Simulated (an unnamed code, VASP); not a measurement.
# Zr (Zirconium): VASP beside the unnamed code, part 2 of 2

Wanted: the spread between two codes on one cell, functional and k mesh. The cell is taken from a series of runs on this material, whose earlier steps may have relaxed, scaled, displaced or heated it; both programs get it as it stands.

VASP 6.6.1 and the unnamed code.

So far: The structure; VASP: zone-centre phonons, PBEsol, pair 1.

**3. The unnamed code: zone-centre phonons, PBEsol, pair 1**

Level of this step: the unnamed code beside VASP: Kohn-Sham DFT, plane waves, PBEsol (unnamed code).

The unnamed code runs on its PAW soft_1 files.

The same cell, functional, mesh and smearing now go to the unnamed code, which takes its cutoff from its data sets.

input.yaml reads:

```yaml
crystal:
  lattice:
    - [3.2054111589, 0.0, 0.0]
    - [-1.6027055795, 2.7759674932, 0.0]
    - [0.0, 0.0, 5.0155333176]
  atoms:
    - { symbol: Zr, position: [0.3333334975, 0.6666665025, 0.25] }
    - { symbol: Zr, position: [0.6666665025, 0.3333334975, 0.75] }
kpoints:
  mp_grid: { grid: [15, 15, 8] }
hamiltonian:
  xc: pbesol
  pseudopotentials: { kind: paw, paw: { folder: soft_1 }, xc_functional: pbe }
scf:
  occupations: { method: methfessel_paxton, width: 0.2 }
output:
  eigenvalues: true
phonons:
  method: dfpt
```

The run is started by

```bash
> dft run input.yaml --threads 4 --pin off --max-ram 10240MiB --backend cpu --events-out ev --progress --plain --runs-dir out
```

Numbers of over 12 decimals in the logs are rounded to 6 here.

The program printed:

```text
Warning: the atoms were moved onto the symmetric positions of the space group found under crystal.symmetry.tolerance 1.0e-5 (fractional; no operation is sought that the atoms, as they stand in a round, miss by more than twice it, and no atom is moved by as much as it), and the run uses the moved positions. Before a round's move an operation carried an atom to 1.58e-6 Å from where it should land, the largest such dist [...]
zone centre: on kpoints.mp_grid the ground state, and the responses unless they are solved on pairs of k-points, stand on 320 of the mesh's 1800 k-points, reduced under 4 symmetry operations, with k and −k counted as one. Each operation leaves every solved displacement unchanged or reverses it
Engine: dft, aarch64-unknown-linux-gnu
Pseudopotentials: kind: paw
Pseudopotential: Zr, paw, valence charge 12, recommended cutoff 420 eV (normal), soft_1/Zr.paw
Functional definition: PBEsol
  exchange = pbesol_x
  correlation = pbesol_c
Crystal: 2 atoms, lattice volume = 44.629 Å³
Basis set: ecut = 420 eV, 881 PW (Γ), exchange–correlation on 48×48×72 points (8 copies of the dense FFT grid, shifted against one another)
Bands: 16, of which v1, the nominal top of the filled ones, is band 12 counted from 1 (11 counted from 0)
Symmetry: 24 space group operations
k-points: 320 of 1800 (irreducible under 4 space group operations, time reversal used)
Non-local potential: Zr, projectors of the file, l = 0: 3, l = 1: 2, l = 2: 2, l = 3: 1
PAW form: soft (Blöchl's): semilocal exchange-correlation on the pseudo side does not see the compensation charge
PAW frozen core: Zr, regenerated for the run's functional, and the local potential with it (the file was generated under x = pbe(κ = 0.804, μ = 0.219515), c = pbe(β = 0.066725))
PAW one-centre angular grid: Zr, 590 points (default); XC on 64 Gauss nodes
Initial density: superposition of atomic densities (chi_scale 0.1, normalization cell)
Initial wavefunctions: pseudopotential atomic-orbital guess
Functional: x = pbesol(κ = 0.804, μ = 0.123457), c = pbesol(β = 0.046)
SCF iter   1: F=—  HF=-8257.508512 eV  |F-HF|=—  |Δ(HF+E_count)|=         —  Δρ=3.04e-2  dr2=5.24e-1  ethr=3.10e-3  ⟨swp⟩=5.1  Hψ=47207  notcnv=0
automatic band count: the SCF goes on with 20 bands, as 16 were too few: they end inside the smearing window of the response
preconditioner: auto → none  [metal: Δε(μ)=0.013 eV  Ē_g=5.339 eV  σ=0.200 eV  W_gap=0.06  n_scr=8 (ndim 8)  ℏωp=15.7 eV  f_vac=0.000  D(μ)=1.85/eV (n_scr^D=22)  sad-step TF]
SCF iter   2: F=—  HF=-8257.382798 eV  |F-HF|=—  |Δ(HF+E_count)|=   1.26e-1  S|Δr|=    0.00e0  Δρ=1.93e-2  dr2=2.07e-1  ethr=2.18e-3  ⟨swp⟩=1.2  Hψ=9075  notcnv=0  defer=2
SCF iter   3: F=—  HF=-8257.308433 eV  |F-HF|=—  |Δ(HF+E_count)|=   7.44e-2  S|Δr|=    0.00e0  Δρ=1.04e-3  dr2=4.31e-4  ethr=8.63e-4  ⟨swp⟩=3.0  Hψ=11660  notcnv=0  defer=2
SCF iter   4: F=—  HF=-8257.308382 eV  |F-HF|=—  |Δ(HF+E_count)|=   5.06e-5  S|Δr|=    0.00e0  Δρ=1.99e-4  dr2=6.39e-6  ethr=1.80e-6  ⟨swp⟩=2.0  Hψ=9663  notcnv=0  defer=2
SCF iter   5: F=—  HF=-8257.308385 eV  |F-HF|=—  |Δ(HF+E_count)|=   2.74e-6  S|Δr|=    0.00e0  Δρ=3.08e-5  dr2=1.60e-7  ethr=2.66e-8  ⟨swp⟩=2.0  Hψ=9754  notcnv=0  defer=2
SCF iter   6: F=—  HF=-8257.308385 eV  |F-HF|=—  |Δ(HF+E_count)|=   1.86e-7  S|Δr|=    0.00e0  Δρ=4.82e-6  dr2=8.04e-9  ethr=6.67e-10  ⟨swp⟩=2.0  Hψ=9926  notcnv=0  defer=233
SCF iter   7: F=—  HF=-8257.308385 eV  |F-HF|=—  |Δ(HF+E_count)|=   2.17e-9  S|Δr|=    0.00e0  Δρ=8.54e-7  dr2=1.18e-10  ethr=3.35e-11  ⟨swp⟩=2.3  Hψ=9659  notcnv=0  defer=235
SCF iter   8: F=-8257.308385 eV  HF=-8257.308385 eV  |F-HF|=1.82e-12  |Δ(HF+E_count)|=  1.27e-11  S|Δr|=    0.00e0  Δρ=3.90e-8  dr2=2.01e-13  ethr=1.00e-12  ⟨swp⟩=9.8  Hψ=29353  notcnv=0
SCF 1 converged in 8 iterations: F = -8257.308385 eV  dr2 = 2.01e-13
  greatest PAW one-centre occupation: 0.996 electrons in one spin orbital (limit 2), on the Zr atom at site 1 (counted from 0), in its partial waves of l = 0
DFPT response loops at Γ: preconditioner auto → Kerker (q_TF=auto, 2.460 Å⁻¹) (partly filled bands, converged f_vac=0.000); β = 1.00, the filter's whole step (`scf.mixing.beta` (0.50) is not read by the response loops under this deck's `scf.mixing.preconditioner`; to damp them name `kerker` or `kerker_dos`, under which they read `scf.mixing.beta`, and type it under 1.00, their step now; both keys bind the ground state too); Broyden in place of MSR1
SCF converged after 8 iterations
Stability not checked: this state was not tested for a lower state beside it, because cold or Methfessel-Paxton smearing, or corrected tetrahedra, fill the levels in a way that the test cannot read (fill_not_monotonic; see scf.lower_state_search)
Free energy (F): -8257.308385 eV
Harris-Foulkes:  -8257.308385 eV  (|F-HF|=1.82e-12)
Internal energy: -8257.309824 eV  (E = F + TS)
E sigma→0 (E₀):  -8257.308744 eV
Entropy (-TS):   0.001439 eV (0.720 meV/atom)
Fermi energy:    14.576157 eV
--- Per-component energies (eV) ---
  E_band       = -178.663056
  E_kinetic    = 633.013419
  E_local      = -1171.527337  (includes V_loc(G=0)·N_el)
  E_nonlocal   = 153.919608
  E_hartree    = 380.816656
  E_xc         = -307.345078
  E_vxc        = -364.837412  (∫ρ·V_xc dr)
  E_paw        = -5819.877129  (= ΣΔE_a)
  E_vpaw       = -190.864599  (= ΣTr[D̂ρ^β])
  E_aug_tail   = -0.000049  (compensation charges beyond the density's cutoff)
  E_ewald      = -2126.641355
  E_core_change = 0.331442  (= ΣΔE_core)
  E_smearing   = 0.001439  (= −TS)
  E_closure    = 0.000000  (closes the sum)
  Σ components = -8257.308385   (vs F -8257.308385, Δ=0.00e0)
--- Band table (eV; the first three rows and the last of 320) ---
  k-point 0: bands = [... 8 lower, 8.8063, 11.3876, 15.3678, 15.3678, 15.7250, 16.0492, 16.1487, 16.1487, ... 4 higher]
  k-point 1: bands = [... 8 lower, 8.9478, 11.3938, 15.2772, 15.2772, 15.6108, 15.7717, 16.0300, 16.0300, ... 4 higher]
  k-point 2: bands = [... 8 lower, 9.3514, 11.3579, 15.1517, 15.1517, 15.1799, 15.3087, 15.7539, 15.7539, ... 4 higher]
  k-point 319: bands = [... 8 lower, 12.1842, 12.1842, 13.8874, 13.8874, 14.5700, 14.5700, 16.4166, 16.4166, ... 4 higher]
--- Phonons (Γ-DFPT): 2 representative perturbations + reference, on 320 of 1800 k-points (Σ response iterations 6) ---
  k mesh reduced under 4 symmetry operations, with k and −k counted as one. Each operation leaves every solved displacement unchanged or reverses it
  ASR residual: 1.608e-5 → 0.000e0 eV/Å²; symmetrization residual: 2.860e-10 eV/Å²
  ASR residual per site (eV/Å²): 1.61e-5 1.61e-5
  Γ frequencies (cm⁻¹): 0.00 0.00 0.00 65.23 65.23 173.51
  non-analytic LO–TO correction: not included (Born effective charges unavailable; polar crystals: no LO–TO splitting at Γ)
```

Elapsed: 21 s, on 4 threads of Arm Neoverse V1, shared host; peak memory 0.94 GiB.

**4. Differences**

Known differences besides the potentials themselves: the cutoff is 420 eV in the unnamed code and 500 eV in VASP; the unnamed code makes its cores anew for this functional, VASP keeps those of its PBE data sets. Total energies have different zeros and are not compared.

Both answers:

```
                  quantity  unnamed  VASP  difference
optical mode 1 to 2 (cm⁻¹)    65.2   68.2     -4.30 %
     optical mode 3 (cm⁻¹)   173.5  173.6     -0.05 %
```

Modes are paired by rising frequency, not by their patterns, so a pair may set unlike modes beside each other; they are those without the splitting of longitudinal modes.

**5. VASP: zone-centre phonons, PBEsol, pair 2**

Second derivatives magnify differences that forces hide, and they need a tight electronic threshold. The cell compared in this pair holds 44.78 Å³, against 44.63 Å³ for the pair before.

INCAR reads:

```
SYSTEM = Zr
PREC = Accurate
ENCUT = 500
EDIFF = 1E-08
NELM = 120
ISMEAR = 1
SIGMA = 0.2
LREAL = .FALSE.
ALGO = Normal
GGA = PS
NBANDS = 18
LASPH = .TRUE.
LORBIT = 11
LWAVE = .FALSE.
LCHARG = .FALSE.
ISIF = 2
IBRION = 8
GGA_COMPAT = .FALSE.
KPAR = 2
```

POSCAR reads:

```
Zr
1.0
    3.1945771479      0.0000000000      0.0000000000
   -1.5972885740      2.7665849645      0.0000000000
    0.0000000000      0.0000000000      5.0667122290
Zr
2
Direct
    0.3333324004      0.6666657338      0.2500000000
    0.6666657338      0.3333324004      0.7500000000
```

KPOINTS reads:

```
Automatic mesh
0
Gamma
15 15 8
0 0 0
```

PAW data sets: Zr_sv (PBE family, release 64).

The run is started by

```bash
> mpirun -np 2 vasp_std
```

The program printed:

```text
[banner, memory and clock lines left out]
running    2 mpi-ranks, on    1 nodes
[...]
[... a notice as in an earlier step ...]

 LDA part: xc-table for (Slater+PW92), standard interpolation
 POSCAR, INCAR and KPOINTS ok, starting setup
[...]
entering main loop
       N       E                     dE             d eps       ncg     rms          rms(c)
DAV:   1     0.209791007372E+03    0.20979E+03   -0.13176E+04  4868   0.129E+03
DAV:   2    -0.360108030974E+01   -0.21339E+03   -0.20988E+03  5772   0.376E+02
DAV:   3    -0.185715381797E+02   -0.14970E+02   -0.14838E+02  8808   0.729E+01
DAV:   4    -0.189317027177E+02   -0.36016E+00   -0.35963E+00  5680   0.118E+01
[...]
DAV:  13    -0.181593567753E+02    0.23294E-06   -0.40833E-08  4840   0.157E-03    0.692E-04
DAV:  14    -0.181593567419E+02    0.33384E-07   -0.50295E-09  3082   0.855E-04    0.248E-04
DAV:  15    -0.181593567426E+02   -0.72578E-09   -0.12128E-09  2866   0.391E-04
   1 F= -.18159357E+02 E0= -.18159951E+02  d E =0.178416E-02
[...]
o |phi(0)>         562           5 -1.775222824264289E-004
 HAMIL_LR internal error: the vector H(1)-e(1) S(1) |phi(0)> is not orthogonal t
 o |phi(0)>         562          18  1.465471464786650E-004
RMM:  24    -0.629601007828E+00    0.55012E-08    0.62855E-07 54484   0.473E-04    0.431E-05
 first order change of Fermi-energy  -0.39860E-05
 force on displaced ion       1 direction 1 :  -0.697   0.000   0.000
 Linear response progress:
  Degree of freedom:   2/  2
       N       E                     dE             d eps       ncg     rms          rms(c)
RMM:   1    -0.790021305488E+00   -0.79002E+00    0.29655E+00  7545   0.135E+01
RMM:   2    -0.739912412976E+00    0.50109E-01   -0.26330E-01 11156   0.276E+00    0.260E-01
RMM:   3    -0.743218922046E+00   -0.33065E-02   -0.45390E-02 13692   0.992E-01    0.901E-02
RMM:   4    -0.745953918411E+00   -0.27350E-02   -0.61194E-03 15526   0.363E-01    0.326E-02
[...]
RMM:  17    -0.746004429759E+00   -0.36568E-06   -0.42212E-06 16904   0.896E-04    0.605E-05
RMM:  18    -0.746004379913E+00    0.49845E-07   -0.21493E-06 17492   0.753E-04    0.585E-05
RMM:  19    -0.746004453954E+00   -0.74040E-07   -0.17243E-06 17599   0.643E-04    0.590E-05
 first order change of Fermi-energy  -0.14168E-03
 force on displaced ion       1 direction 3 :  -0.000   0.000  -4.733
 Linear response finished
```

Parts of OUTCAR (step 5):

```text
  Total        0.0099713      0.0099713      0.3769371     -0.0000000      0.0000000      0.0000000
  in kB        0.3567625      0.3567625     13.4863950     -0.0000000      0.0000000      0.0000000
  external PRESSURE =       4.7333066 kB  Pullay stress =       0.0000000 kB

 POSITION                                       TOTAL-FORCE (eV/Angst)
 -----------------------------------------------------------------------------------
     -0.00000      1.84439      1.26668        -0.000000      0.000000      0.000000
      1.59729      0.92219      3.80003         0.000000     -0.000000     -0.000000
 -----------------------------------------------------------------------------------
    total drift:                                0.005330      0.009231     -0.000000

[... 1 part as in an earlier step ...]

[... 1 further part left out ...]
```

**6. The unnamed code: zone-centre phonons, PBEsol, pair 2**

The same cell, functional, mesh and smearing now go to the unnamed code, which takes its cutoff from its data sets.

The cell is taken from a series of runs on this material, whose earlier steps may have relaxed, scaled, displaced or heated it; both programs get it as it stands.

input.yaml, the sections that differ from step 3:

```yaml
crystal:
  lattice:
    - [3.1945771479, 0.0, 0.0]
    - [-1.597288574, 2.7665849645, 0.0]
    - [0.0, 0.0, 5.066712229]
  atoms:
    - { symbol: Zr, position: [0.3333336443, 0.6666663557, 0.25] }
    - { symbol: Zr, position: [0.6666663557, 0.3333336443, 0.75] }
# kpoints, hamiltonian, scf, output, phonons: as in step 3
```

The run is started by

```bash
> dft run input.yaml --threads 4 --pin off --max-ram 10240MiB --backend cpu --events-out ev --progress --plain --runs-dir out
```

The program printed:

```text
[...]
Crystal: 2 atoms, lattice volume = 44.780 Å³
Basis set: ecut = 420 eV, 881 PW (Γ), exchange–correlation on 48×48×72 points (8 copies of the dense FFT grid, shifted against one another)
Bands: 16, of which v1, the nominal top of the filled ones, is band 12 counted from 1 (11 counted from 0)
Symmetry: 24 space group operations
[...]
k-point 2: bands = [... 8 lower, 9.2863, 11.2901, 15.0336, 15.1495, 15.1495, 15.1526, 15.7188, 15.7188, ... 4 higher]
  k-point 319: bands = [... 8 lower, 12.1343, 12.1343, 13.8234, 13.8234, 14.5204, 14.5204, 16.3641, 16.3641, ... 4 higher]
[...]
ASR residual: 2.966e-5 → 0.000e0 eV/Å²; symmetrization residual: 2.688e-10 eV/Å²
  ASR residual per site (eV/Å²): 2.97e-5 2.97e-5
  Γ frequencies (cm⁻¹): 0.00 0.00 0.00 64.00 64.00 167.55
[...]
[key lines of the parts left out:]
SCF converged after 8 iterations
Free energy (F): -8257.314046 eV
Fermi energy:    14.513563 eV
```

It took 18 s on 4 threads of Arm Neoverse V1, shared host; peak memory 0.95 GiB.

**7. Side by side**

The two programs side by side:

```
                  quantity  unnamed  VASP  difference
optical mode 1 to 2 (cm⁻¹)    64.0   64.5     -0.74 %
     optical mode 3 (cm⁻¹)   167.6  168.0     -0.26 %
```

Modes are paired by rising frequency, not by their patterns, so a pair may set unlike modes beside each other; they are those without the splitting of longitudinal modes.

**8. What came out**

* r.m.s. difference of the optical zone-centre modes, each program's sorted by frequency (zone-centre phonons, PBEsol, pair 1): 2.4 cm⁻¹
* difference in optical mode 1 to 2 (zone-centre phonons, PBEsol, pair 1): -4.3 %
* r.m.s. difference of the optical zone-centre modes, each program's sorted by frequency (zone-centre phonons, PBEsol, pair 2): 0.46 cm⁻¹
* difference in optical mode 1 to 2 (zone-centre phonons, PBEsol, pair 2): -0.7 %

**Reading.** The r.m.s. difference of the optical zone-centre modes, each program's sorted by frequency is 2.4 cm⁻¹ (zone-centre phonons, PBEsol, pair 1). Among the rows given in per cent, the largest difference of the zone-centre phonons, PBEsol, pair 1 pair is in optical mode 1 to 2, -4.3 %. Among the rows given in per cent, the largest difference of the zone-centre phonons, PBEsol, pair 2 pair is in optical mode 1 to 2, -0.7 %. How closely two codes agree says nothing of how well the functional describes the real material.

[Lines on the potential files, build, host, timing and source positions are cut from VASP's logs without a mark.]

[Logs are printed without paths, hosts, clocks, repeated set-up lines and the standing remarks that a program may print on its own settings, such as how far it seeks lower states.]

[Hosts, paths, dates, database ids (printed as entryN), source tags and the programs' standing remarks are cut or masked in the printed files.]

[VASP runs that did not converge can be left out without a line of their own.]
